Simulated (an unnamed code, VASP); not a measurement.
# Ti28NO55 (amorphous TiO2 at 3.05 g/cm^3): VASP beside the unnamed code

One calculation is typed for both programs; each brings its own data sets. How far apart do they land? Of the first pair: The structure shown is the start of the unnamed-code relaxation below; VASP solves that cell, so the two are compared at the walk's first step.

Program: the unnamed code. Level of theory: plane waves, with VASP 6.6.1 beside it; PBE. Results are calculated unless marked as measured.

## Step 1: The starting structure

The cell holds 84 atoms: 28 Ti, 55 O and 1 N. Cell: a = 10.675 Å, b = 10.675 Å, c = 10.675 Å, α = 90.0°, β = 90.0°, γ = 90.0°. It derives from TiO2 (amorphous TiO2 at 3.05 g/cm^3). As first built, before any earlier steps moved the atoms or strained the cell (in the runner's words): 84 atoms (28 Ti, 56 O) placed at random at 3.05 g/cm^3, melted at 5000 K for 10 ps at fixed volume with the Morse and Coulomb pair potential with partial charges (Pedone, Malavasi, Menziani, Cormack and Segre, J. Phys. Chem. B 110, 11780 (2006)). Quenched from 5000 K to 300 K at 50 K/ps and fixed volume, held 5 ps, then minimised at fixed cell. Nearest the centre at fractional (0.148, 0.961, 0.783): N84 at 0.00 Å, Ti7 at 1.79 Å, Ti1 at 1.80 Å, O54 at 2.68 Å, O67 at 2.70 Å, O53 at 2.83 Å, O71 at 2.90 Å, O33 at 2.94 Å.

## Step 2: unnamed code: relaxation, PBE

The unnamed code runs on its default PAW (the set named soft_2) files.

The two programs are compared at the cell with which this relaxation starts, whose forces are those of its first step.

The input, input.yaml:

```yaml
crystal:
  lattice:
    - [10.6745, 0.0, 0.0]
    - [0.0, 10.6745, 0.0]
    - [0.0, 0.0, 10.6745]
  atoms:
    - { symbol: Ti, position: [0.20628, 0.86509, 0.90839], spin: 0.6 }
    - { symbol: Ti, position: [0.1502, 0.67078, 0.67202] }
    - { symbol: Ti, position: [0.04658, 0.00957, 0.17587] }
    - { symbol: Ti, position: [0.86825, 0.14924, 0.51078] }
    - { symbol: Ti, position: [0.61324, 0.51307, 0.86649] }
    - { symbol: Ti, position: [0.01482, 0.62126, 0.22704] }
    - { symbol: Ti, position: [0.14622, 0.0615, 0.649], spin: 0.6 }
    - { symbol: Ti, position: [0.04323, 0.32696, 0.82802] }
    - { symbol: Ti, position: [0.57939, 0.10779, 0.84512] }
    - { symbol: Ti, position: [0.99354, 0.84916, 0.46801] }
    - { symbol: Ti, position: [0.40598, 0.21093, 0.10213] }
    - { symbol: Ti, position: [0.64106, 0.40852, 0.5427] }
    - { symbol: Ti, position: [0.4707, 0.04514, 0.55227] }
    - { symbol: Ti, position: [0.84907, 0.73074, 0.94853] }
    - { symbol: Ti, position: [0.45267, 0.75402, 0.50165] }
    - { symbol: Ti, position: [0.62557, 0.45771, 0.19832] }
    - { symbol: Ti, position: [0.84986, 0.52866, 0.69249] }
    - { symbol: Ti, position: [0.30276, 0.46537, 0.96117] }
    - { symbol: Ti, position: [0.07739, 0.31283, 0.32126] }
    - { symbol: Ti, position: [0.76382, 0.91013, 0.69442] }
    - { symbol: Ti, position: [0.32032, 0.47691, 0.48091] }
    - { symbol: Ti, position: [0.34682, 0.65945, 0.20346] }
    - { symbol: Ti, position: [0.48864, 0.81441, 0.77854] }
    - { symbol: Ti, position: [0.66243, 0.2121, 0.33258] }
    - { symbol: Ti, position: [0.79083, 0.29136, 0.02769] }
    - { symbol: Ti, position: [0.74184, 0.91253, 0.16236] }
    - { symbol: Ti, position: [0.45204, 0.96971, 0.26097] }
    - { symbol: Ti, position: [0.76094, 0.67742, 0.39319] }
    - { symbol: O, position: [0.96142, 0.68482, 0.07273] }
    - { symbol: O, position: [0.66583, 0.44007, 0.72204] }
    - { symbol: O, position: [0.1754, 0.65952, 0.24281] }
    - { symbol: O, position: [0.01279, 0.45063, 0.24051] }
    - { symbol: O, position: [0.30338, 0.06651, 0.58103] }
    - { symbol: O, position: [0.62149, 0.94094, 0.82958] }
    - { symbol: O, position: [0.97904, 0.2702, 0.45477] }
    - { symbol: O, position: [0.74718, 0.8272, 0.30506] }
    - { symbol: O, position: [0.94581, 0.68897, 0.37821] }
    - { symbol: O, position: [0.55587, 0.8925, 0.61646] }
    - { symbol: O, position: [0.4156, 0.90409, 0.42329] }
    - { symbol: O, position: [0.4681, 0.42164, 0.54714] }
    - { symbol: O, position: [0.77601, 0.52961, 0.53008] }
    - { symbol: O, position: [0.04454, 0.91361, 0.31483] }
    - { symbol: "N", position: [0.14825, 0.96092, 0.78281], spin: 0.6 }
    - { symbol: O, position: [0.23128, 0.36726, 0.38317] }
    - { symbol: O, position: [0.40923, 0.81543, 0.19201] }
    - { symbol: O, position: [0.86469, 0.84678, 0.82175] }
    - { symbol: O, position: [0.71712, 0.25464, 0.52129] }
    - { symbol: O, position: [0.34345, 0.08191, 0.20024] }
    - { symbol: O, position: [0.52748, 0.11495, 0.40078] }
    - { symbol: O, position: [0.22152, 0.52794, 0.60715] }
    - { symbol: O, position: [0.60047, 0.01106, 0.18162] }
    - { symbol: O, position: [0.83427, 0.82889, 0.55314] }
    - { symbol: O, position: [0.52841, 0.13993, 0.68443] }
    - { symbol: O, position: [0.37611, 0.87552, 0.88884] }
    - { symbol: O, position: [0.11332, 0.20416, 0.73267] }
    - { symbol: O, position: [0.4514, 0.14297, 0.95107] }
    - { symbol: O, position: [0.48782, 0.54577, 0.1932] }
    - { symbol: O, position: [0.9525, 0.29643, 0.97106] }
    - { symbol: O, position: [0.74314, 0.57446, 0.25957] }
    - { symbol: O, position: [0.77167, 0.26768, 0.19367] }
    - { symbol: O, position: [0.36287, 0.62938, 0.40197] }
    - { symbol: O, position: [0.08219, 0.17293, 0.2223] }
    - { symbol: O, position: [0.01135, 0.02604, 0.5402] }
    - { symbol: O, position: [0.12942, 0.79828, 0.55413] }
    - { symbol: O, position: [0.98606, 0.62505, 0.67196] }
    - { symbol: O, position: [0.56728, 0.67608, 0.83437] }
    - { symbol: O, position: [0.92391, 0.38096, 0.7192] }
    - { symbol: O, position: [0.16485, 0.71473, 0.83708] }
    - { symbol: O, position: [0.37897, 0.73745, 0.65809] }
    - { symbol: O, position: [0.62866, 0.38654, 0.36269] }
    - { symbol: O, position: [0.80045, 0.59088, 0.8553] }
    - { symbol: O, position: [0.14147, 0.93259, 0.05326] }
    - { symbol: O, position: [0.16327, 0.44123, 0.8624] }
    - { symbol: O, position: [0.60285, 0.6872, 0.47015] }
    - { symbol: O, position: [0.71039, 0.19113, 0.91854] }
    - { symbol: O, position: [0.68753, 0.44003, 0.02216] }
    - { symbol: O, position: [0.53648, 0.27791, 0.18403] }
    - { symbol: O, position: [0.29438, 0.33794, 0.0736] }
    - { symbol: O, position: [0.30572, 0.61448, 0.04059] }
    - { symbol: O, position: [0.72229, 0.79091, 0.042] }
    - { symbol: O, position: [0.88424, 0.99859, 0.12025] }
    - { symbol: O, position: [0.45715, 0.4476, 0.8871] }
    - { symbol: O, position: [0.80354, 0.06521, 0.66563] }
    - { symbol: O, position: [0.79497, 0.09382, 0.37255] }
magnetization:
  spin_polarized: true
kpoints:
  mp_grid: { grid: [1, 1, 1] }
hamiltonian:
  xc: pbe
scf:
  occupations: { method: fermi_dirac, width: 0.025 }
  lower_state_search: "off"
output:
  forces: true
  eigenvalues: true
relax:
  f_tol: 0.05
  max_steps: 90
```

Command:

```console
$ dft run input.yaml --threads 4 --pin off --max-ram 8192MiB --backend cpu --events-out ev --progress --plain --runs-dir out
```

Numbers of over 12 decimals in the logs are rounded to 6 here.

The log of the run:

```text
Engine: dft, x86_64-unknown-linux-gnu
Pseudopotentials: kind: paw
Pseudopotential: Ti, paw, valence charge 12, recommended cutoff 420 eV (normal), Ti.paw
Pseudopotential: O, paw, valence charge 6, recommended cutoff 420 eV (normal), O.paw
Pseudopotential: N, paw, valence charge 5, recommended cutoff 420 eV (normal), N.paw
Functional definition: PBE
  parameter kappa = 0.804
  parameter beta = 0.066725
  exchange = pbe_x(kappa = kappa, mu = beta*pi^2/3)
  correlation = pbe_c(beta = beta)
Crystal: 84 atoms, lattice volume = 1216.305 Å³
Basis set: ecut = 420 eV, 23847 PW (Γ), exchange–correlation on 144×144×144 points (8 copies of the dense FFT grid, shifted against one another)
Bands: 421, of which v1, the nominal top of the filled ones, is band 336 counted from 1 (335 counted from 0)
Symmetry: 1 space group operations
Space group: P1 (ITA 1), of the structure as read, at distance tolerance 1.1e-4 Å
Magnetic group: BNS 1.1 (UNI 1), of the structure as read, at distance tolerance 1.1e-4 Å
k-points: 1
Non-local potential: Ti, projectors of the file, l = 0: 3, l = 1: 2, l = 2: 3, l = 3: 1
Non-local potential: O, projectors of the file, l = 0: 2, l = 1: 2, l = 2: 1
Non-local potential: N, projectors of the file, l = 0: 2, l = 1: 2, l = 2: 1
PAW form: soft (Blöchl's): semilocal exchange-correlation on the pseudo side does not see the compensation charge
PAW one-centre angular grid: Ti, 590 points (default); XC on 64 Gauss nodes
PAW one-centre angular grid: O, 110 points (default); XC on 64 Gauss nodes
PAW one-centre angular grid: N, 110 points (default); XC on 64 Gauss nodes
Initial density: superposition of atomic densities (chi_scale 0.1, normalization cell, long waves kept (reshape's long-wave potential 0.24 eV rms))
Starting moments: Σ|m| = 1.8 μB on 3 of 84 sites
Initial wavefunctions: pseudopotential atomic-orbital guess
Functional: x = pbe(κ = 0.804, μ = 0.219515), c = pbe(β = 0.066725)
SCF iter   1: F=—  HF=-101706.039528 eV  |F-HF|=—  |Δ(HF+E_count)|=         —  Δρ=3.49e-2 (↑2.92e-2 ↓3.49e-2)  dr2=7.44e1  dr2_m=5.64e-1  M=0.014 μB ∫|m|=0.470 μB  β_m=0.30  ethr=3.10e-3  ⟨swp⟩=4.0  Hψ=3035  notcnv=0  defer=89
preconditioner: auto → Resta (q_TF=auto, 2.471 Å⁻¹)  ε∞=6.5  [insulator: Δε(μ)=2.029 eV  Ē_g=9.562 eV  σ=0.025 eV  W_gap=0.71  n_scr=304 (ndim 8)  ℏωp=22.5 eV  f_vac=0.059  D(μ)=30.62/eV (n_scr^D=202)  ε∞_Penn≈6.5]
spin=Collinear: Resta preconditioning applied to the charge; magnetization (m = ρ↑ − ρ↓) channel mixes plain (no charge-response kernel on spin).
SCF iter   2: F=—  HF=-101695.427460 eV  |F-HF|=—  |Δ(HF+E_count)|=    1.06e1  Δρ=2.20e-2 (↑2.01e-2 ↓2.20e-2)  dr2=2.90e1  dr2_m=2.94e-1  M=0.813 μB ∫|m|=0.908 μB  β_m=0.30  ethr=3.10e-3  ⟨swp⟩=2.0  Hψ=1330  notcnv=0  defer=148
SCF iter   3: F=—  HF=-101690.026278 eV  |F-HF|=—  |Δ(HF+E_count)|=    5.40e0  Δρ=1.27e-2 (↑1.16e-2 ↓1.27e-2)  dr2=7.84e0  dr2_m=2.20e-1  M=1.000 μB ∫|m|=1.090 μB  β_m=0.30  ethr=3.10e-3  ⟨swp⟩=2.5  Hψ=1677  notcnv=0  defer=157
SCF iter   4: F=—  HF=-101688.950726 eV  |F-HF|=—  |Δ(HF+E_count)|=    1.08e0  Δρ=6.70e-3 (↑6.70e-3 ↓6.42e-3)  dr2=1.39e0  dr2_m=1.44e-1  M=1.000 μB ∫|m|=1.061 μB  β_m=0.30  ethr=1.17e-3  ⟨swp⟩=2.0  Hψ=1035  notcnv=0  defer=158
SCF iter   5: F=—  HF=-101689.045840 eV  |F-HF|=—  |Δ(HF+E_count)|=   9.51e-2  Δρ=4.67e-3 (↑4.67e-3 ↓4.36e-3)  dr2=5.39e-1  dr2_m=8.86e-2  M=1.000 μB ∫|m|=1.073 μB  β_m=0.30  ethr=2.07e-4  ⟨swp⟩=2.5  Hψ=1011  notcnv=0  defer=158
SCF iter   6: F=—  HF=-101689.266884 eV  |F-HF|=—  |Δ(HF+E_count)|=   2.21e-1  Δρ=2.76e-3 (↑2.76e-3 ↓2.61e-3)  dr2=1.11e-1  dr2_m=5.35e-2  M=1.000 μB ∫|m|=1.071 μB  β_m=0.30  ethr=8.03e-5  ⟨swp⟩=3.5  Hψ=1165  notcnv=0  defer=158
SCF iter   7: F=—  HF=-101689.382107 eV  |F-HF|=—  |Δ(HF+E_count)|=   1.15e-1  Δρ=2.03e-3 (↑2.03e-3 ↓1.85e-3)  dr2=3.57e-2  dr2_m=3.19e-2  M=1.000 μB ∫|m|=1.079 μB  β_m=0.30  ethr=1.65e-5  ⟨swp⟩=2.0  Hψ=1177  notcnv=0  defer=158
SCF iter   8: F=—  HF=-101689.434733 eV  |F-HF|=—  |Δ(HF+E_count)|=   5.26e-2  Δρ=1.37e-3 (↑1.37e-3 ↓1.35e-3)  dr2=7.61e-3  dr2_m=1.89e-2  M=1.000 μB ∫|m|=1.089 μB  β_m=0.30  ethr=5.33e-6  ⟨swp⟩=2.0  Hψ=1315  notcnv=0  defer=158
Mixer restart at iter 8: flushing history
spin-set hold released at iteration 8 (site moments contracting): the magnetisation degrees of freedom join the quasi-Newton model from the next iteration; the mixer history was flushed
SCF iter   9: F=—  HF=-101689.444594 eV  |F-HF|=—  |Δ(HF+E_count)|=   9.86e-3  Δρ=1.05e-3 (↑1.05e-3 ↓1.05e-3)  dr2=5.24e-3  dr2_m=1.14e-2  M=1.000 μB ∫|m|=1.099 μB  β_m=0.65  ethr=1.13e-6  ⟨swp⟩=2.0  Hψ=1022  notcnv=0  defer=158
SCF iter  10: F=—  HF=-101689.463082 eV  |F-HF|=—  |Δ(HF+E_count)|=   1.85e-2  Δρ=1.94e-4 (↑1.94e-4 ↓1.78e-4)  dr2=1.81e-3  dr2_m=8.79e-5  M=1.000 μB ∫|m|=1.150 μB  β_m=0.63  ethr=7.81e-7  ⟨swp⟩=3.0  Hψ=1567  notcnv=0  defer=158
[...]
--- Relaxed structure (8 steps of the walk, 8 accepted, 0 SCFs on fresh bases) ---
  F+E_penalty+E_count = -101689.70272625 eV   max|allowed force component| = 3.840e-2 eV/Å
  atoms:
    - { symbol: Ti, position: [0.208972, 0.854146, 0.920275] }
    - { symbol: Ti, position: [0.150683, 0.674441, 0.670014] }
    - { symbol: Ti, position: [0.043951, 0.012478, 0.176695] }
    - { symbol: Ti, position: [0.865772, 0.151051, 0.509807] }
    - { symbol: Ti, position: [0.616007, 0.513261, 0.865285] }
    - { symbol: Ti, position: [0.015065, 0.623592, 0.225730] }
    - { symbol: Ti, position: [0.143940, 0.048288, 0.648486] }
    - { symbol: Ti, position: [0.045757, 0.319032, 0.829075] }
    - { symbol: Ti, position: [0.578538, 0.109729, 0.845360] }
    - { symbol: Ti, position: [0.991441, 0.852400, 0.468197] }
    - { symbol: Ti, position: [0.406023, 0.212647, 0.102952] }
    - { symbol: Ti, position: [0.640941, 0.412000, 0.542203] }
    - { symbol: Ti, position: [0.470650, 0.044616, 0.552687] }
    - { symbol: Ti, position: [0.848671, 0.729823, 0.946256] }
    - { symbol: Ti, position: [0.455572, 0.753268, 0.502061] }
    - { symbol: Ti, position: [0.627402, 0.460600, 0.198095] }
    - { symbol: Ti, position: [0.854620, 0.525001, 0.691800] }
    - { symbol: Ti, position: [0.304156, 0.466244, 0.960216] }
    - { symbol: Ti, position: [0.076264, 0.315325, 0.321966] }
    - { symbol: Ti, position: [0.758404, 0.909838, 0.690938] }
    - { symbol: Ti, position: [0.320818, 0.478825, 0.479827] }
    - { symbol: Ti, position: [0.347166, 0.660330, 0.202075] }
    - { symbol: Ti, position: [0.489444, 0.814528, 0.780159] }
    - { symbol: Ti, position: [0.659607, 0.215167, 0.333652] }
    - { symbol: Ti, position: [0.790758, 0.292447, 0.028526] }
    - { symbol: Ti, position: [0.740461, 0.911343, 0.160529] }
    - { symbol: Ti, position: [0.451496, 0.970724, 0.259859] }
    - { symbol: Ti, position: [0.762657, 0.679233, 0.394409] }
    - { symbol: O, position: [0.963938, 0.688069, 0.070396] }
    - { symbol: O, position: [0.669107, 0.438545, 0.721637] }
    - { symbol: O, position: [0.175703, 0.660698, 0.242549] }
    - { symbol: O, position: [0.012673, 0.453161, 0.240106] }
    - { symbol: O, position: [0.304269, 0.058279, 0.583640] }
    - { symbol: O, position: [0.619299, 0.942858, 0.831064] }
    - { symbol: O, position: [0.977248, 0.272391, 0.454617] }
    - { symbol: O, position: [0.745236, 0.827434, 0.304498] }
    - { symbol: O, position: [0.947392, 0.691039, 0.377975] }
    - { symbol: O, position: [0.559300, 0.892212, 0.616848] }
    - { symbol: O, position: [0.420511, 0.902592, 0.422136] }
    - { symbol: O, position: [0.467549, 0.424917, 0.548944] }
    - { symbol: O, position: [0.779906, 0.528736, 0.530278] }
    - { symbol: O, position: [0.042529, 0.915227, 0.314400] }
    - { symbol: N, position: [0.138850, 0.946383, 0.790011] }
    - { symbol: O, position: [0.230970, 0.368618, 0.383383] }
    - { symbol: O, position: [0.405965, 0.817054, 0.190023] }
    - { symbol: O, position: [0.858036, 0.844190, 0.818289] }
    - { symbol: O, position: [0.714269, 0.256987, 0.520269] }
    - { symbol: O, position: [0.342981, 0.084143, 0.201138] }
    - { symbol: O, position: [0.525676, 0.116592, 0.400074] }
    - { symbol: O, position: [0.220785, 0.532030, 0.604116] }
    - { symbol: O, position: [0.598657, 0.00932178, 0.178482] }
    - { symbol: O, position: [0.831982, 0.828730, 0.549507] }
    - { symbol: O, position: [0.527370, 0.140442, 0.684313] }
[...]
- { symbol: O, position: [0.536710, 0.278688, 0.185180] }
    - { symbol: O, position: [0.296389, 0.341709, 0.075370] }
    - { symbol: O, position: [0.303195, 0.617120, 0.038508] }
    - { symbol: O, position: [0.722182, 0.788257, 0.041597] }
    - { symbol: O, position: [0.882050, 0.999274, 0.119379] }
    - { symbol: O, position: [0.459009, 0.449684, 0.887164] }
    - { symbol: O, position: [0.798990, 0.064833, 0.662797] }
    - { symbol: O, position: [0.792440, 0.096553, 0.371447] }
```

Wall time 7.3 min (4 threads of Intel Xeon at 2.50GHz (Skylake/Cascade Lake), shared host); peak memory 2.8 GiB.

Reading the cycles: dr2 is the Hartree energy of the density residual (eV), the measure of convergence; HF is the Harris–Foulkes estimate of the energy, which meets the free energy F at convergence.

[end of part 1 of 2]

[Lines on the potential files, build, host, timing and source positions are cut from VASP's logs without a mark.]

[Logs are printed without paths, hosts, clocks, repeated set-up lines and the standing remarks that a program may print on its own settings, such as how far it seeks lower states.]

[Hosts, paths, dates, database ids (printed as entryN), source tags and the programs' standing remarks are cut or masked in the printed files.]

[VASP runs that did not converge can be left out without a line of their own.]
